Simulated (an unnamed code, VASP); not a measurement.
# Cross-check of WS2 (Tungstenite) between VASP and the unnamed code, part 2 of 3

Aim: how closely do two programs agree when they are given the same cell, functional and k mesh? The cell is taken from a series of runs on this material, whose earlier steps may have relaxed, scaled, displaced or heated it; both programs get it as it stands.

VASP 6.6.1 and the unnamed code.

So far: Starting point; the unnamed code: zone-centre phonons, LDA.

**3. VASP: zone-centre phonons, LDA**

Level of this step: LDA, no spin polarisation; plane waves and PAW (W, S) (VASP).

The same cell, functional (in two slightly different forms) and mesh now go to VASP, with its own data sets.

Lines of VASP's logs that name or quote its potential files are left out.

Input file INCAR:

```
SYSTEM = WS2
PREC = Accurate
ENCUT = 600
EDIFF = 1E-08
NELM = 120
ISMEAR = 0
SIGMA = 0.01
LREAL = .FALSE.
ALGO = Normal
GGA = PW92
NBANDS = 24
LASPH = .TRUE.
LORBIT = 11
LWAVE = .FALSE.
LCHARG = .FALSE.
ISIF = 2
IBRION = 8
LEPSILON = .TRUE.
GGA_COMPAT = .FALSE.
EFERMI = MIDGAP
KPAR = 2
```

Input file POSCAR:

```
WS2
1.0
    3.1267261795      0.0000000000      0.0000000000
   -1.5633630897      2.7078243021      0.0000000000
    0.0000000000      0.0000000000     12.1699257741
W S
2 4
Direct
    0.3333333334      0.6666666668      0.2500000000
    0.6666666668      0.3333333334      0.7500000000
    0.3333333334      0.6666666668      0.6213759884
    0.6666666668      0.3333333334      0.1213759884
    0.3333333334      0.6666666668      0.8786240116
    0.6666666668      0.3333333334      0.3786240116
```

Input file KPOINTS:

```
Automatic mesh
0
Gamma
6 6 2
0 0 0
```

The projector-augmented-wave data sets are W and S (LDA family, release 64).

On the command line:

```
mpirun -np 2 vasp_std
```

The log of the run:

```text
[banner, memory and clock lines left out]
running    2 mpi-ranks, on    1 nodes
 distrk:  each k-point on    1 cores,    2 groups
 distr:  one band on    1 cores,    1 groups

 POSCAR found type information on POSCAR W S
 POSCAR found :  2 types and       6 ions
|                                                                             |
|               ----> ADVICE to this user running VASP <----                  |
|                                                                             |
|     You enforced a specific xc type in the INCAR file but a different       |
|     [... a line on the potential file left out ...]
|     I HOPE YOU KNOW WHAT YOU ARE DOING!                                     |
|                                                                             |

 LDA part: xc-table for (Slater(with rela. corr.)+PW92), standard interpolation
 POSCAR, INCAR and KPOINTS ok, starting setup
 FFT: planning ... GRIDC
 FFT: planning ... GRID_SOFT
 FFT: planning ... GRID
 WAVECAR not read
 entering main loop
       N       E                     dE             d eps       ncg     rms          rms(c)
DAV:   1     0.193504274495E+03    0.19350E+03   -0.17718E+04   672   0.150E+03
DAV:   2    -0.408055402363E+02   -0.23431E+03   -0.22546E+03   920   0.284E+02
DAV:   3    -0.551146767767E+02   -0.14309E+02   -0.14219E+02   912   0.684E+01
DAV:   4    -0.553761598458E+02   -0.26148E+00   -0.26079E+00   888   0.101E+01
DAV:   5    -0.553830291049E+02   -0.68693E-02   -0.68653E-02   904   0.144E+00    0.411E+01
DAV:   6    -0.531339426350E+02    0.22491E+01   -0.95003E+00   952   0.151E+01    0.184E+01
DAV:   7    -0.528368859033E+02    0.29706E+00   -0.33502E+00   888   0.102E+01    0.850E+00
DAV:   8    -0.526872932349E+02    0.14959E+00   -0.49277E-01   920   0.443E+00    0.137E+00
DAV:   9    -0.526837424444E+02    0.35508E-02   -0.69434E-02   944   0.143E+00    0.481E-01
DAV:  10    -0.526817602492E+02    0.19822E-02   -0.14807E-02   936   0.664E-01    0.293E-01
DAV:  11    -0.526816513551E+02    0.10889E-03   -0.19625E-03   936   0.260E-01    0.697E-02
DAV:  12    -0.526815918607E+02    0.59494E-04   -0.30914E-04   944   0.110E-01    0.411E-02
DAV:  13    -0.526815923962E+02   -0.53542E-06   -0.27314E-05   888   0.286E-02    0.815E-03
DAV:  14    -0.526815920069E+02    0.38927E-06   -0.21752E-06   952   0.787E-03    0.448E-03
DAV:  15    -0.526815920132E+02   -0.62719E-08   -0.29417E-07   896   0.295E-03    0.344E-03
DAV:  16    -0.526815920029E+02    0.10306E-07   -0.22375E-08   648   0.815E-04    0.115E-03
DAV:  17    -0.526815920015E+02    0.13224E-08   -0.88622E-09   544   0.546E-04
   1 F= -.52681592E+02 E0= -.52681592E+02  d E =0.000000E+00
 Linear response reoptimize wavefunctions to high precision
DAV:   1    -0.526815920013E+02    0.24011E-09   -0.17725E-09   576   0.246E-04
DAV:   2    -0.526815920013E+02    0.20918E-10   -0.36865E-10   520   0.128E-04
 Linear response G [H, r] |phi>, progress :
  Direction:   1
       N       E                     dE             d eps       ncg     rms
RMM:   1    -0.196945570855E+03   -0.19695E+03   -0.22668E+02  1753   0.942E+01
RMM:   2    -0.152374705962E+03    0.44571E+02   -0.21370E+01  1093   0.269E+01
RMM:   3    -0.152772600126E+03   -0.39789E+00   -0.11840E+00  1164   0.410E+00
RMM:   4    -0.152811372920E+03   -0.38773E-01   -0.53938E-02  1188   0.843E-01
RMM:   5    -0.152813317102E+03   -0.19442E-02   -0.47143E-03  1213   0.202E-01
RMM:   6    -0.152813528338E+03   -0.21124E-03   -0.44805E-04  1243   0.514E-02
RMM:   7    -0.152813539282E+03   -0.10945E-04   -0.54255E-07  1271   0.142E-02
RMM:   8    -0.152813540440E+03   -0.11575E-05    0.13893E-04  1325   0.484E-03
RMM:   9    -0.152813540646E+03   -0.20632E-06   -0.21883E-04  1357   0.255E-03
RMM:  10    -0.152813540830E+03   -0.18412E-06   -0.17097E-05  1236   0.182E-03
RMM:  11    -0.152813540708E+03    0.12175E-06   -0.40582E-05  1134   0.166E-03
RMM:  12    -0.152813540541E+03    0.16706E-06    0.45571E-05  1046   0.162E-03
RMM:  13    -0.152813540840E+03   -0.29897E-06   -0.20345E-05  1032   0.162E-03
RMM:  14    -0.152813541020E+03   -0.17996E-06    0.33044E-05  1028   0.161E-03
 Linear response G [H, r] |phi>, progress :
  Direction:   2
       N       E                     dE             d eps       ncg     rms
RMM:   1    -0.211603376921E+03   -0.21160E+03   -0.45173E+02  1745   0.921E+01
RMM:   2    -0.161215447650E+03    0.50388E+02   -0.20462E+01  1118   0.252E+01
RMM:   3    -0.161694778133E+03   -0.47933E+00   -0.14124E+00  1175   0.387E+00
RMM:   4    -0.161727586987E+03   -0.32809E-01   -0.50958E-02  1177   0.784E-01
RMM:   5    -0.161729001704E+03   -0.14147E-02   -0.47270E-03  1231   0.190E-01
RMM:   6    -0.161729136805E+03   -0.13510E-03   -0.29318E-04  1238   0.459E-02
RMM:   7    -0.161729144644E+03   -0.78385E-05   -0.46435E-05  1273   0.136E-02
[...]
RMM:   5    -0.407153818510E+01   -0.28704E-01   -0.60204E-03  2202   0.417E-01    0.601E-02
RMM:   6    -0.406778609539E+01    0.37521E-02   -0.21278E-04  2256   0.793E-02    0.251E-02
RMM:   7    -0.406707773096E+01    0.70836E-03   -0.56328E-05  2264   0.247E-02    0.120E-02
RMM:   8    -0.406798336759E+01   -0.90564E-03    0.90075E-05  2282   0.605E-03    0.227E-03
RMM:   9    -0.406809886477E+01   -0.11550E-03    0.45929E-06  2312   0.214E-03    0.579E-04
[...]
RMM:   4    -0.109720419528E+00    0.15780E-03   -0.35925E-04  3137   0.918E-02    0.142E-02
RMM:   5    -0.109765605442E+00   -0.45186E-04   -0.10372E-05  3427   0.124E-02    0.392E-03
RMM:   6    -0.109778051063E+00   -0.12446E-04    0.12137E-06  3385   0.300E-03    0.552E-04
RMM:   7    -0.109777297039E+00    0.75402E-06    0.78140E-07  3584   0.686E-04    0.190E-04
RMM:   8    -0.109776677846E+00    0.61919E-06    0.28597E-07  3630   0.239E-04    0.485E-05
RMM:   9    -0.109776582767E+00    0.95079E-07    0.16188E-07  3706   0.865E-05    0.233E-05
RMM:  10    -0.109776547456E+00    0.35310E-07   -0.76485E-08  3721   0.483E-05    0.622E-06
RMM:  11    -0.109776567273E+00   -0.19816E-07    0.73974E-08  3710   0.367E-05    0.195E-06
RMM:  12    -0.109776575135E+00   -0.78623E-08    0.54643E-08  3694   0.326E-05    0.701E-07
 first order change of Fermi-energy  -0.74169E-04
 force on displaced ion       1 direction 1 : -22.512   0.002   0.000
 Born effective charge ion    1 direction 1 :  -0.799   0.002   0.000
 Linear response progress:
  Degree of freedom:   2/  4
       N       E                     dE             d eps       ncg     rms          rms(c)
RMM:   1    -0.169135132371E+00   -0.16914E+00   -0.17864E-01  1448   0.165E+00
RMM:   2    -0.149205128164E+00    0.19930E-01   -0.94117E-03  1080   0.443E-01    0.198E-01
RMM:   3    -0.148344034167E+00    0.86109E-03   -0.11497E-03  1132   0.122E-01    0.118E-01
RMM:   4    -0.148185554015E+00    0.15848E-03   -0.17255E-04  1074   0.880E-02    0.487E-02
RMM:   5    -0.148317795935E+00   -0.13224E-03    0.54457E-05  1143   0.262E-02    0.144E-02
RMM:   6    -0.148362408847E+00   -0.44613E-04   -0.33743E-05  1150   0.115E-02    0.203E-03
RMM:   7    -0.148367147436E+00   -0.47386E-05   -0.15174E-05  1236   0.206E-03    0.156E-03
RMM:   8    -0.148364903068E+00    0.22444E-05   -0.21460E-06  1213   0.443E-04    0.662E-04
RMM:   9    -0.148367813858E+00   -0.29108E-05   -0.13107E-06  1230   0.304E-04    0.247E-04
RMM:  10    -0.148367356167E+00    0.45769E-06   -0.20982E-07  1293   0.909E-05    0.962E-05
RMM:  11    -0.148367195382E+00    0.16079E-06   -0.11994E-07  1314   0.494E-05    0.140E-05
RMM:  12    -0.148367225687E+00   -0.30306E-07   -0.10613E-09  1330   0.361E-05    0.517E-06
RMM:  13    -0.148367217428E+00    0.82590E-08    0.22781E-08  1346   0.308E-05    0.145E-06
 first order change of Fermi-energy  -0.21996E-05
 force on displaced ion       1 direction 3 :  -0.000  -0.000 -33.643
 Born effective charge ion    1 direction 3 :  -0.000   0.000  -0.555
 Linear response progress:
  Degree of freedom:   3/  4
       N       E                     dE             d eps       ncg     rms          rms(c)
RMM:   1    -0.927244113657E-01   -0.92724E-01    0.44264E-03  4415   0.169E+00
RMM:   2    -0.912943424360E-01    0.14301E-02   -0.22460E-03  3133   0.281E-01    0.128E-01
RMM:   3    -0.915612142591E-01   -0.26687E-03   -0.20498E-04  3451   0.582E-02    0.754E-02
RMM:   4    -0.919209036005E-01   -0.35969E-03   -0.11535E-04  3340   0.441E-02    0.114E-02
RMM:   5    -0.918187646540E-01    0.10214E-03   -0.86571E-06  3527   0.126E-02    0.470E-03
RMM:   6    -0.918128014512E-01    0.59632E-05   -0.86231E-07  3661   0.263E-03    0.194E-03
RMM:   7    -0.918283988097E-01   -0.15597E-04   -0.28623E-06  3452   0.149E-03    0.506E-04
RMM:   8    -0.918275908477E-01    0.80796E-06    0.45500E-07  3660   0.415E-04    0.129E-04
RMM:   9    -0.918271789009E-01    0.41195E-06   -0.25213E-07  3800   0.139E-04    0.702E-05
RMM:  10    -0.918268003688E-01    0.37853E-06    0.13061E-07  3758   0.764E-05    0.908E-06
RMM:  11    -0.918268734354E-01   -0.73067E-07   -0.92526E-08  3885   0.504E-05    0.737E-06
RMM:  12    -0.918269136485E-01   -0.40213E-07   -0.11950E-08  3853   0.435E-05    0.994E-07
RMM:  13    -0.918269140841E-01   -0.43557E-09   -0.25117E-08  3544   0.409E-05    0.400E-07
 first order change of Fermi-energy  -0.35628E-06
 force on displaced ion       3 direction 1 : -10.922  -0.000  -0.001
 Born effective charge ion    3 direction 1 :   0.378  -0.001  -0.000
 Linear response progress:
  Degree of freedom:   4/  4
       N       E                     dE             d eps       ncg     rms          rms(c)
RMM:   1    -0.155222232498E+00   -0.15522E+00    0.59842E-03  1522   0.180E+00
RMM:   2    -0.149145207234E+00    0.60770E-02   -0.39884E-03  1100   0.352E-01    0.357E-01
RMM:   3    -0.149097948459E+00    0.47259E-04   -0.73687E-04  1158   0.104E-01    0.255E-01
RMM:   4    -0.149239216604E+00   -0.14127E-03   -0.21011E-04  1155   0.600E-02    0.355E-02
RMM:   5    -0.149268615026E+00   -0.29398E-04   -0.11655E-04  1164   0.309E-02    0.117E-02
RMM:   6    -0.149246574872E+00    0.22040E-04    0.65041E-06  1206   0.963E-03    0.322E-03
RMM:   7    -0.149248517367E+00   -0.19425E-05    0.29480E-06  1247   0.229E-03    0.201E-03
RMM:   8    -0.149253836391E+00   -0.53190E-05    0.24391E-06  1257   0.119E-03    0.656E-04
RMM:   9    -0.149255433979E+00   -0.15976E-05   -0.12700E-07  1263   0.457E-04    0.285E-04
RMM:  10    -0.149255491568E+00   -0.57589E-07   -0.40692E-07  1305   0.214E-04    0.181E-04
RMM:  11    -0.149255406360E+00    0.85208E-07    0.80254E-07  1312   0.129E-04    0.844E-05
RMM:  12    -0.149255425717E+00   -0.19357E-07    0.30065E-07  1361   0.942E-05    0.271E-05
RMM:  13    -0.149255508127E+00   -0.82410E-07    0.66008E-07  1352   0.649E-05    0.646E-06
RMM:  14    -0.149255520002E+00   -0.11875E-07    0.68480E-07  1380   0.553E-05    0.273E-06
RMM:  15    -0.149255522326E+00   -0.23239E-08    0.58433E-07  1387   0.510E-05    0.874E-07
RMM:  16    -0.149255524032E+00   -0.17058E-08    0.58011E-07  1229   0.497E-05    0.313E-07
RMM:  17    -0.149255523452E+00    0.58005E-09    0.58813E-07  1048   0.494E-05    0.221E-07
RMM:  18    -0.149255524152E+00   -0.70029E-09    0.62080E-07  1014   0.494E-05    0.167E-07
RMM:  19    -0.149255523071E+00    0.10812E-08    0.63860E-07  1019   0.494E-05    0.126E-07
RMM:  20    -0.149255523712E+00   -0.64094E-09    0.61993E-07  1012   0.494E-05    0.119E-07
RMM:  21    -0.149255522893E+00    0.81901E-09    0.62612E-07  1016   0.494E-05    0.118E-07
RMM:  22    -0.149255523734E+00   -0.84070E-09    0.63173E-07  1017   0.494E-05    0.114E-07
 first order change of Fermi-energy   0.77076E+00
 force on displaced ion       3 direction 3 :  -0.000   0.000 -19.104
 Born effective charge ion    3 direction 3 :   0.000   0.000   0.272
 Born effective charges drift removed
 Linear response finished
```

Hardware: 2 MPI ranks of Intel Xeon Platinum 8375C at 2.90GHz (Ice Lake), shared host.

(Continued in part 3 of 3.)

[Lines on the potential files, build, host, timing and source positions are cut from VASP's logs without a mark.]

[Logs are printed without paths, hosts, clocks, repeated set-up lines and the standing remarks that a program may print on its own settings, such as how far it seeks lower states.]

[Hosts, paths, dates, database ids (printed as entryN), source tags and the programs' standing remarks are cut or masked in the printed files.]

[VASP runs that did not converge can be left out without a line of their own.]
